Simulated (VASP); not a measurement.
# TlI: NMR shieldings, part 2 of 2

Aim: NMR shielding tensors and field gradients of TlI. The cell is of the CsCl type, one of the forms listed for this formula, which need not be the common one. The start is a cell from a database of measured crystal structures.

VASP 6.6.1, plane waves and PAW; the level of theory is named at each step.

So far. Step 2 (Ground state): The cell has a gap of 1.99 eV on this mesh and a pressure of -2.1 GPa, which holds the misfit of the given cell and coordinates with this functional, and any error of cutoff, mesh and data sets. Spin-orbit coupling is left out, which can shift or reorder these edges.

The database entry behind the starting cell differs from later determinations by our own check (0.1 to 0.3 % short, probably kX units), so it need not match the best structure at ambient conditions.

## 3. Shielding tensors

This step: chemical shifts by linear response (GIPAW), LDA; plane waves and PAW (Tl_d, I) (VASP 6.6.1).

LCHIMAG computes the induced currents by linear response. It needs tightly converged orbitals and a cutoff well above the default; LEFG adds the field gradients at no cost.

Contents of INCAR:

```
SYSTEM = TlI
PREC = Accurate
ENCUT = 340
EDIFF = 1E-09
NELM = 100
ISMEAR = 0
SIGMA = 0.01
LREAL = .FALSE.
ALGO = Normal
GGA = CA
NBANDS = 16
LWAVE = .FALSE.
LCHARG = .FALSE.
KPAR = 2
LCHIMAG = .TRUE.
LEFG = .TRUE.
DQ = 0.001
ICHIBARE = 1
LNMR_SYM_RED = .TRUE.
```

Contents of POSCAR:

```
TlI
1.0
    4.1980000000      0.0000000000      0.0000000000
    0.0000000000      4.1980000000      0.0000000000
    0.0000000000      0.0000000000      4.1980000000
Tl I
1 1
Direct
    0.0000000000      0.0000000000      0.0000000000
    0.5000000000      0.5000000000      0.5000000000
```

Contents of KPOINTS:

```
Automatic mesh
0
Gamma
8 8 8
0 0 0
```

The projector-augmented-wave data sets are Tl_d and I (LDA family, release 64).

Command:

```bash
$ mpirun -np 2 vasp_std
```

The program printed:

```text
[banner, memory and clock lines left out]
running    2 mpi-ranks, on    1 nodes
 distrk:  each k-point on    1 cores,    2 groups
 distr:  one band on    1 cores,    1 groups

 POSCAR found type information on POSCAR TlI
 POSCAR found :  2 types and       2 ions
 LDA part: xc-table for (Slater(with rela. corr.)+CA(PZ))
 , standard interpolation
 POSCAR, INCAR and KPOINTS ok, starting setup
 FFT: planning ... GRIDC
 FFT: planning ... GRID_SOFT
 FFT: planning ... GRID
 WAVECAR not read
 entering main loop
       N       E                     dE             d eps       ncg     rms          rms(c)
DAV:   1     0.660359251716E+02    0.66036E+02   -0.74643E+03  1184   0.741E+02
DAV:   2    -0.398587634369E+01   -0.70022E+02   -0.67718E+02  1392   0.172E+02
DAV:   3    -0.608568222255E+01   -0.20998E+01   -0.20974E+01  1360   0.275E+01
DAV:   4    -0.611402155559E+01   -0.28339E-01   -0.28339E-01  1680   0.336E+00
DAV:   5    -0.611429200741E+01   -0.27045E-03   -0.27045E-03  1384   0.233E-01    0.256E+00
DAV:   6    -0.599115376599E+01    0.12314E+00   -0.17965E-01  1248   0.222E+00    0.170E+00
DAV:   7    -0.597172501540E+01    0.19429E-01   -0.83551E-02  1240   0.136E+00    0.798E-01
DAV:   8    -0.597081793252E+01    0.90708E-03   -0.11203E-02  1256   0.677E-01    0.127E-01
DAV:   9    -0.597061744819E+01    0.20048E-03   -0.10787E-03  1304   0.214E-01    0.294E-02
DAV:  10    -0.597062992258E+01   -0.12474E-04   -0.80330E-05  1392   0.497E-02    0.168E-02
DAV:  11    -0.597063346141E+01   -0.35388E-05   -0.91582E-06  1384   0.179E-02    0.775E-03
DAV:  12    -0.597063313560E+01    0.32582E-06   -0.10449E-06  1296   0.484E-03    0.322E-03
DAV:  13    -0.597063314305E+01   -0.74517E-08   -0.11766E-07  1336   0.161E-03    0.325E-04
DAV:  14    -0.597063314253E+01    0.51568E-09   -0.13887E-08  1376   0.809E-04    0.328E-04
DAV:  15    -0.597063314222E+01    0.31127E-09   -0.25770E-09  1056   0.329E-04
ion   1
     0.0000000    -0.0000000     0.0000000     0.0000000     0.0000000    -0.0000000
     0.0000685    -0.0000000     0.0000000     0.0000000     0.0000000    -0.0000000
     0.0000943    -0.0000000     0.0000000     0.0000000     0.0000000    -0.0000000
     0.0001298    -0.0000000     0.0000000     0.0000000     0.0000000    -0.0000000
     0.0001788    -0.0000000     0.0000000     0.0000000     0.0000000    -0.0000000

     0.0000000    -0.0000000     0.0000000     0.0000000     0.0000000    -0.0000000
     0.0000685    -0.0000000     0.0000000     0.0000000     0.0000000    -0.0000000
     0.0000943    -0.0000000     0.0000000     0.0000000     0.0000000    -0.0000000
     0.0001298    -0.0000000     0.0000000     0.0000000     0.0000000    -0.0000000
     0.0001788    -0.0000000     0.0000000     0.0000000     0.0000000    -0.0000000

ion   2
     0.0000000    -0.0000000    -0.0000000     0.0000000    -0.0000000     0.0000000
     0.0000584    -0.0000000    -0.0000000     0.0000000    -0.0000000     0.0000000
     0.0000804    -0.0000000    -0.0000000     0.0000000    -0.0000000     0.0000000
     0.0001108    -0.0000000    -0.0000000     0.0000000    -0.0000000     0.0000000
     0.0001525    -0.0000000    -0.0000000     0.0000000    -0.0000000     0.0000000

     0.0000000    -0.0000000    -0.0000000    -0.0000000    -0.0000000     0.0000000
     0.0000584    -0.0000000    -0.0000000    -0.0000000    -0.0000000     0.0000000
     0.0000804    -0.0000000    -0.0000000    -0.0000000    -0.0000000     0.0000000
     0.0001108    -0.0000000    -0.0000000    -0.0000000    -0.0000000     0.0000000
     0.0001525    -0.0000000    -0.0000000    -0.0000000    -0.0000000     0.0000000

   1 F= -.59706331E+01 E0= -.59706331E+01  d E =-.667278E-24
DAV:   1    -0.784269527742E+02   -0.78427E+02    0.00000E+00     0   0.000E+00
DAV:   2    -0.784269527742E+02    0.00000E+00    0.00000E+00     0   0.000E+00
BDIR= 1  IDIR= 2  IQ= -1
DAV:   1    -0.156820968934E+03   -0.15682E+03   -0.27711E-02  1256   0.826E-01
DAV:   2    -0.156821056009E+03   -0.87075E-04   -0.87075E-04  1152   0.162E-01
DAV:   3    -0.156821057269E+03   -0.12603E-05   -0.12603E-05  1528   0.209E-02
DAV:   4    -0.156821057291E+03   -0.21727E-07   -0.21698E-07  1312   0.193E-03
DAV:   5    -0.156821057291E+03   -0.63642E-09   -0.65195E-09  1424   0.328E-04
       N       E                     dE             d eps       ncg     rms
RMM:   1    -0.917111644702E+02   -0.91711E+02   -0.17476E+02  2044   0.569E+01
RMM:   2    -0.943856174995E+02   -0.26745E+01   -0.75123E+00  2113   0.671E+00
RMM:   3    -0.945170597807E+02   -0.13144E+00   -0.11599E-01  2148   0.856E-01
RMM:   4    -0.945215786011E+02   -0.45188E-02   -0.11592E-02  2144   0.156E-01
RMM:   5    -0.945219565489E+02   -0.37795E-03   -0.36388E-04  2140   0.328E-02
RMM:   6    -0.945219735382E+02   -0.16989E-04   -0.42272E-05  2133   0.768E-03
RMM:   7    -0.945219754512E+02   -0.19130E-05   -0.17688E-06  1883   0.191E-03
RMM:   8    -0.945219755527E+02   -0.10155E-06   -0.25561E-07  1458   0.508E-04
RMM:   9    -0.945219755640E+02   -0.11293E-07   -0.10542E-08  1152   0.153E-04
RMM:  10    -0.945219755646E+02   -0.64068E-09   -0.15078E-09  1061   0.714E-05
BDIR= 1  IDIR= 2  IQ=  0
DAV:   1    -0.156853923437E+03   -0.15685E+03   -0.21932E-10   728   0.888E-05
DAV:   2    -0.156853923437E+03   -0.88676E-11   -0.32534E-11   672   0.324E-05
       N       E                     dE             d eps       ncg     rms
RMM:   1    -0.917570769645E+02   -0.91757E+02   -0.17493E+02  2043   0.569E+01
RMM:   2    -0.944193801912E+02   -0.26623E+01   -0.74279E+00  2109   0.671E+00
RMM:   3    -0.945495338997E+02   -0.13015E+00   -0.11417E-01  2115   0.854E-01
RMM:   4    -0.945539923287E+02   -0.44584E-02   -0.11466E-02  2112   0.155E-01
RMM:   5    -0.945543652264E+02   -0.37290E-03   -0.35829E-04  2124   0.326E-02
RMM:   6    -0.945543819273E+02   -0.16701E-04   -0.41549E-05  2109   0.762E-03
RMM:   7    -0.945543837980E+02   -0.18707E-05   -0.17278E-06  1852   0.189E-03
RMM:   8    -0.945543838968E+02   -0.98798E-07   -0.24875E-07  1404   0.501E-04
RMM:   9    -0.945543839077E+02   -0.10952E-07   -0.10206E-08  1099   0.151E-04
RMM:  10    -0.945543839083E+02   -0.61992E-09   -0.14789E-09  1000   0.712E-05
BDIR= 1  IDIR= 2  IQ=  1
DAV:   1    -0.156886620175E+03   -0.15689E+03   -0.27674E-02  1280   0.826E-01
DAV:   2    -0.156886706756E+03   -0.86582E-04   -0.86582E-04  1144   0.162E-01
DAV:   3    -0.156886708029E+03   -0.12732E-05   -0.12732E-05  1536   0.211E-02
DAV:   4    -0.156886708052E+03   -0.22469E-07   -0.22456E-07  1312   0.196E-03
DAV:   5    -0.156886708053E+03   -0.71648E-09   -0.67782E-09  1432   0.336E-04
       N       E                     dE             d eps       ncg     rms
[...]
RLQ:   7    -0.351170952123E+01   -0.12818E-07   -0.12789E-08  1411   0.212E-04
RLQ:   8    -0.351170952195E+01   -0.71849E-09   -0.17441E-09   928   0.716E-05
BDIR= 3  IDIR= 1  IQ= -1
DAV:   1    -0.156847502873E+03   -0.15685E+03   -0.26674E-02  1272   0.832E-01
DAV:   2    -0.156847593610E+03   -0.90737E-04   -0.90737E-04  1176   0.166E-01
DAV:   3    -0.156847594715E+03   -0.11048E-05   -0.11047E-05  1552   0.203E-02
DAV:   4    -0.156847594731E+03   -0.16190E-07   -0.16171E-07  1376   0.176E-03
DAV:   5    -0.156847594731E+03   -0.41112E-09   -0.49537E-09  1328   0.287E-04
       N       E                     dE             d eps       ncg     rms
RMM:   1    -0.855418041645E+02   -0.85542E+02   -0.14711E+02  2067   0.569E+01
RMM:   2    -0.877289024828E+02   -0.21871E+01   -0.46024E+00  2190   0.669E+00
RMM:   3    -0.878527238674E+02   -0.12382E+00   -0.11370E-01  2233   0.888E-01
RMM:   4    -0.878571007954E+02   -0.43769E-02   -0.10931E-02  2243   0.165E-01
RMM:   5    -0.878574214675E+02   -0.32067E-03   -0.30048E-04  2243   0.341E-02
RMM:   6    -0.878574348477E+02   -0.13380E-04   -0.33966E-05  2244   0.783E-03
RMM:   7    -0.878574363383E+02   -0.14907E-05   -0.14324E-06  2085   0.188E-03
RMM:   8    -0.878574364184E+02   -0.80039E-07   -0.20539E-07  1706   0.483E-04
RMM:   9    -0.878574364271E+02   -0.87590E-08   -0.87857E-09  1335   0.139E-04
RMM:  10    -0.878574364277E+02   -0.51413E-09   -0.12249E-09  1189   0.663E-05
BDIR= 3  IDIR= 1  IQ=  0
DAV:   1    -0.156853923437E+03   -0.15685E+03   -0.21961E-10   728   0.888E-05
DAV:   2    -0.156853923437E+03    0.13699E-10   -0.31290E-11   672   0.324E-05
       N       E                     dE             d eps       ncg     rms
RMM:   1    -0.855609514686E+02   -0.85561E+02   -0.14716E+02  2067   0.569E+01
RMM:   2    -0.877557753259E+02   -0.21948E+01   -0.46345E+00  2176   0.669E+00
RMM:   3    -0.878811524681E+02   -0.12538E+00   -0.11526E-01  2205   0.890E-01
RMM:   4    -0.878856567957E+02   -0.45043E-02   -0.11302E-02  2205   0.166E-01
RMM:   5    -0.878859897899E+02   -0.33299E-03   -0.31009E-04  2194   0.343E-02
RMM:   6    -0.878860037418E+02   -0.13952E-04   -0.35389E-05  2204   0.786E-03
RMM:   7    -0.878860053121E+02   -0.15703E-05   -0.15128E-06  2018   0.189E-03
RMM:   8    -0.878860053969E+02   -0.84816E-07   -0.21697E-07  1634   0.485E-04
RMM:   9    -0.878860054064E+02   -0.94683E-08   -0.95577E-09  1267   0.141E-04
RMM:  10    -0.878860054069E+02   -0.56463E-09   -0.13477E-09  1136   0.668E-05
BDIR= 3  IDIR= 1  IQ=  1
DAV:   1    -0.156859803694E+03   -0.15686E+03   -0.26673E-02  1280   0.832E-01
DAV:   2    -0.156859895712E+03   -0.92018E-04   -0.92018E-04  1184   0.167E-01
DAV:   3    -0.156859896830E+03   -0.11182E-05   -0.11182E-05  1544   0.203E-02
DAV:   4    -0.156859896847E+03   -0.17016E-07   -0.17022E-07  1376   0.180E-03
DAV:   5    -0.156859896847E+03   -0.50036E-09   -0.52191E-09  1328   0.295E-04
       N       E                     dE             d eps       ncg     rms
RMM:   1    -0.855794455457E+02   -0.85579E+02   -0.14719E+02  2070   0.569E+01
RMM:   2    -0.877812592274E+02   -0.22018E+01   -0.46653E+00  2191   0.669E+00
RMM:   3    -0.879082326519E+02   -0.12697E+00   -0.11690E-01  2231   0.892E-01
RMM:   4    -0.879128759724E+02   -0.46433E-02   -0.11736E-02  2245   0.168E-01
RMM:   5    -0.879132230459E+02   -0.34707E-03   -0.32164E-04  2239   0.347E-02
RMM:   6    -0.879132377266E+02   -0.14681E-04   -0.37431E-05  2237   0.802E-03
RMM:   7    -0.879132393937E+02   -0.16670E-05   -0.16145E-06  2081   0.193E-03
RMM:   8    -0.879132394851E+02   -0.91384E-07   -0.23381E-07  1712   0.499E-04
RMM:   9    -0.879132394954E+02   -0.10329E-07   -0.10461E-08  1327   0.144E-04
RMM:  10    -0.879132394960E+02   -0.62427E-09   -0.15097E-09  1195   0.679E-05
BDIR= 3  IDIR= 2  IQ= -1
DAV:   1    -0.156820968934E+03   -0.15682E+03   -0.27711E-02  1256   0.826E-01
DAV:   2    -0.156821056009E+03   -0.87075E-04   -0.87075E-04  1152   0.162E-01
DAV:   3    -0.156821057269E+03   -0.12603E-05   -0.12603E-05  1528   0.209E-02
DAV:   4    -0.156821057291E+03   -0.21677E-07   -0.21697E-07  1312   0.193E-03
DAV:   5    -0.156821057291E+03   -0.67777E-09   -0.65198E-09  1424   0.328E-04
       N       E                     dE             d eps       ncg     rms
RMM:   1    -0.824492947971E+02   -0.82449E+02   -0.13902E+02  2089   0.567E+01
RMM:   2    -0.844060022861E+02   -0.19567E+01   -0.29756E+00  2145   0.647E+00
RMM:   3    -0.845154293612E+02   -0.10943E+00   -0.10610E-01  2173   0.845E-01
RMM:   4    -0.845187840864E+02   -0.33547E-02   -0.73122E-03  2202   0.153E-01
RMM:   5    -0.845190962755E+02   -0.31219E-03   -0.30283E-04  2205   0.317E-02
RMM:   6    -0.845191115027E+02   -0.15227E-04   -0.39986E-05  2192   0.748E-03
RMM:   7    -0.845191134836E+02   -0.19808E-05   -0.18141E-06  2006   0.182E-03
RMM:   8    -0.845191135860E+02   -0.10249E-06   -0.29202E-07  1628   0.486E-04
RMM:   9    -0.845191136004E+02   -0.14363E-07   -0.12726E-08  1269   0.144E-04
RMM:  10    -0.845191136012E+02   -0.77326E-09   -0.25373E-09  1128   0.704E-05
BDIR= 3  IDIR= 2  IQ=  0
DAV:   1    -0.156853923437E+03   -0.15685E+03   -0.21959E-10   728   0.888E-05
DAV:   2    -0.156853923437E+03   -0.16968E-10   -0.31876E-11   672   0.324E-05
       N       E                     dE             d eps       ncg     rms
RMM:   1    -0.824267243868E+02   -0.82427E+02   -0.13887E+02  2091   0.567E+01
RMM:   2    -0.843785729042E+02   -0.19518E+01   -0.29696E+00  2133   0.647E+00
RMM:   3    -0.844873901787E+02   -0.10882E+00   -0.10446E-01  2139   0.844E-01
RMM:   4    -0.844906798453E+02   -0.32897E-02   -0.72356E-03  2157   0.152E-01
RMM:   5    -0.844909871047E+02   -0.30726E-03   -0.29401E-04  2149   0.315E-02
RMM:   6    -0.844910018687E+02   -0.14764E-04   -0.39004E-05  2144   0.738E-03
RMM:   7    -0.844910037942E+02   -0.19254E-05   -0.17542E-06  1938   0.180E-03
RMM:   8    -0.844910038927E+02   -0.98546E-07   -0.28197E-07  1547   0.475E-04
RMM:   9    -0.844910039065E+02   -0.13767E-07   -0.12167E-08  1164   0.141E-04
RMM:  10    -0.844910039072E+02   -0.73484E-09   -0.24158E-09  1032   0.693E-05
BDIR= 3  IDIR= 2  IQ=  1
DAV:   1    -0.156886620175E+03   -0.15689E+03   -0.27674E-02  1280   0.826E-01
DAV:   2    -0.156886706756E+03   -0.86582E-04   -0.86582E-04  1144   0.162E-01
DAV:   3    -0.156886708029E+03   -0.12732E-05   -0.12732E-05  1536   0.211E-02
DAV:   4    -0.156886708052E+03   -0.22487E-07   -0.22456E-07  1312   0.196E-03
DAV:   5    -0.156886708053E+03   -0.63170E-09   -0.67774E-09  1432   0.336E-04
       N       E                     dE             d eps       ncg     rms
RMM:   1    -0.824028361290E+02   -0.82403E+02   -0.13872E+02  2091   0.567E+01
RMM:   2    -0.843499932001E+02   -0.19472E+01   -0.29638E+00  2143   0.647E+00
RMM:   3    -0.844582727732E+02   -0.10828E+00   -0.10304E-01  2176   0.843E-01
RMM:   4    -0.844615058887E+02   -0.32331E-02   -0.71711E-03  2204   0.151E-01
RMM:   5    -0.844618093905E+02   -0.30350E-03   -0.28954E-04  2205   0.314E-02
RMM:   6    -0.844618238318E+02   -0.14441E-04   -0.38351E-05  2187   0.736E-03
RMM:   7    -0.844618257097E+02   -0.18779E-05   -0.17046E-06  2011   0.179E-03
RMM:   8    -0.844618258050E+02   -0.95244E-07   -0.27342E-07  1628   0.474E-04
RMM:   9    -0.844618258182E+02   -0.13242E-07   -0.11684E-08  1263   0.140E-04
RMM:  10    -0.844618258189E+02   -0.70212E-09   -0.23006E-09  1120   0.688E-05
       N       E                     dE             d eps       ncg     rms
RLQ:   1    -0.341062141686E+01   -0.34106E+01   -0.54213E+00  1595   0.126E+01
RLQ:   2    -0.346779173744E+01   -0.57170E-01   -0.11162E-01  2098   0.192E+00
RLQ:   3    -0.346878370614E+01   -0.99197E-03   -0.11277E-03  2000   0.151E-01
RLQ:   4    -0.346881667506E+01   -0.32969E-04   -0.75100E-05  2074   0.242E-02
RLQ:   5    -0.346881802662E+01   -0.13516E-05   -0.15054E-06  1965   0.412E-03
RLQ:   6    -0.346881809343E+01   -0.66813E-07   -0.13486E-07  1867   0.863E-04
RLQ:   7    -0.346881809926E+01   -0.58225E-08   -0.83962E-09  1358   0.192E-04
RLQ:   8    -0.346881809972E+01   -0.46648E-09   -0.82832E-10   949   0.677E-05
```

Run time: 3.5 min. Hardware: 2 MPI ranks of Intel Xeon Platinum 8488C (Sapphire Rapids), shared host; peak memory 0.47 GiB; 6.5 min of CPU time.

From OUTCAR (step 3):

```text
The static configuration has the point symmetry O_h .

 Found     35 irreducible k-points:

   k-points           NKPTS =     35   k-points in BZ     NKDIM =     35   number of bands    NBANDS=     16

   ENCUT  =  340.0 eV  24.99 Ry    5.00 a.u.   6.31  6.31  6.31*2*pi/ulx,y,z

   NELECT =      20.0000    total number of electrons

  Total       -1.1059237     -1.1059237     -1.1059237      0.0000000     -0.0000000      0.0000000
  in kB      -23.9501617    -23.9501617    -23.9501617      0.0000000     -0.0000000      0.0000000
  external PRESSURE =     -23.9501617 kB  Pullay stress =       0.0000000 kB

  energy-cutoff  :      340.00
  volume of cell :       73.98
      direct lattice vectors                 reciprocal lattice vectors
     4.198000000  0.000000000  0.000000000     0.238208671  0.000000000  0.000000000
     0.000000000  4.198000000  0.000000000     0.000000000  0.238208671  0.000000000
     0.000000000  0.000000000  4.198000000     0.000000000  0.000000000  0.238208671

 Electric field gradients after diagonalization (V/A^2)
 (convention: |V_zz| > |V_xx| > |V_yy|)
----------------------------------------------------------------------
 ion       V_xx      V_yy      V_zz     asymmetry (V_yy - V_xx)/ V_zz
----------------------------------------------------------------------
   1       0.000     0.000     0.000      -0.140
   2      -0.000    -0.000    -0.000      -0.074
----------------------------------------------------------------------

  ORBITAL MAGNETIC SUSCEPTIBILITY, excluding core contribution
 -------------------------------------------------------------
  Approximate magnetic susceptibility, pGv (10^-6 cm^3/mole)
     1        -48.553754          0.000000         -0.000000
     2          0.000000        -48.553754          0.000000
     3         -0.000000         -0.000000        -48.553754
 -------------------------------------------------------------
  Approximate magnetic susceptibility, vGv (10^-6 cm^3/mole)
     1        -43.524810         -0.000000          0.000000
     2         -0.000000        -43.524810          0.000000
     3          0.000000         -0.000000        -43.524810

  CSA tensor (J. Mason, Solid State Nucl. Magn. Reson. 2, 285 (1993))
  for chemical shielding  (including the isotropic core contribution)

  BDIR labels direction of applied magnetic field (i.e. B0)
  For BDIR==1, B0 along x-axis, etc.
  Induced field listed along cartesian directions for each BDIR
 ------------------------------------------------------------------------------------------
                 EXCLUDING G=0 CONTRIBUTION              INCLUDING G=0 CONTRIBUTION
 ------------------------------------------------------------------------------------------
  ion  BDIR            X           Y           Z                X           Y           Z
          (   iso_shield        span        skew ) (   iso_shield        span        skew )
 ------------------------------------------------------------------------------------------
    1     1    8568.9557     -0.0000     -0.0000        8583.1714     -0.0000     -0.0000
          2      -0.0000   8568.9557     -0.0000          -0.0000   8583.1714     -0.0000
          3       0.0000      0.0000   8568.9557           0.0000      0.0000   8583.1714
          (    8568.9557      0.0000      0.0000 ) (    8583.1714      0.0000      0.0000 )

    2     1    2546.5475     -0.0000      0.0000        2560.7632     -0.0000      0.0000
          2      -0.0000   2546.5475      0.0000          -0.0000   2560.7632      0.0000
          3      -0.0000     -0.0000   2546.5475          -0.0000     -0.0000   2560.7632
          (    2546.5475      0.0000      0.0000 ) (    2560.7632      0.0000      0.0000 )
 ------------------------------------------------------------------------------------------

[... 5 parts as in an earlier step ...]

[... 2 further parts left out ...]
```

Spin-orbit coupling is left out, which changes shieldings on and beside heavy atoms by much.

This step gave:

```
free energy (TOTEN)            : -5.971 eV
Fermi energy                   : 3.216 eV
pressure                       : -2.395 GPa
gap on the k-mesh              : 1.498 eV
least direct gap on the k-mesh : 1.798 eV
```

Valence and core; the G = 0 term is that of a spherical sample. NMR shielding, by row:

| atom | isotropic shielding (ppm) | span (ppm) | skew | isotropic shielding without the G = 0 term (ppm) |
| --- | --- | --- | --- | --- |
| Tl1 | 8583 | 0 | - | 8569 |
| I2 | 2561 | 0 | - | 2547 |

Ordered as |Vzz| ≥ |Vxx| ≥ |Vyy|, the program's way. Electric field gradients, by row:

| atom | Vxx (V/Å²) | Vyy (V/Å²) | Vzz (V/Å²) | asymmetry |
| --- | --- | --- | --- | --- |
| Tl1 | 0 | 0 | 0 | - |
| I2 | 0 | 0 | 0 | - |

## 4. What came out

| Property | Result |
| --- | --- |
| Tl, isotropic shielding | 8583.2 ppm |
| I, isotropic shielding | 2560.8 ppm |

In words: At LDA the isotropic shieldings are Tl 8583.2 ppm; I 2560.8 ppm. In the first shielding run all tensors are isotropic to 0.5 ppm, as the cubic site symmetry asks. In the undistorted cell the field gradients vanish by symmetry; what its table shows is numerical noise. Shifts were not obtained, since a shift is the shielding of a reference compound, computed alike, less these values. The G = 0 term is the part set by the sample's shape, taken here for a sphere. Spin-orbit effects on the shifts of and near heavy atoms are left out. No finer mesh was run, so convergence in it isn't shown. VASP's guide advises NLSPLINE for shieldings, which this input doesn't set; the effect wasn't tested. The cell is of the CsCl type, one of the forms listed for this formula, which need not be the common one.

[Lines on the potential files, build, host, timing and source positions are cut from VASP's logs without a mark.]

[Logs are printed without paths, hosts, clocks, repeated set-up lines and the standing remarks that a program may print on its own settings, such as how far it seeks lower states.]

[Hosts, paths, dates, database ids (printed as entryN), source tags and the programs' standing remarks are cut or masked in the printed files.]
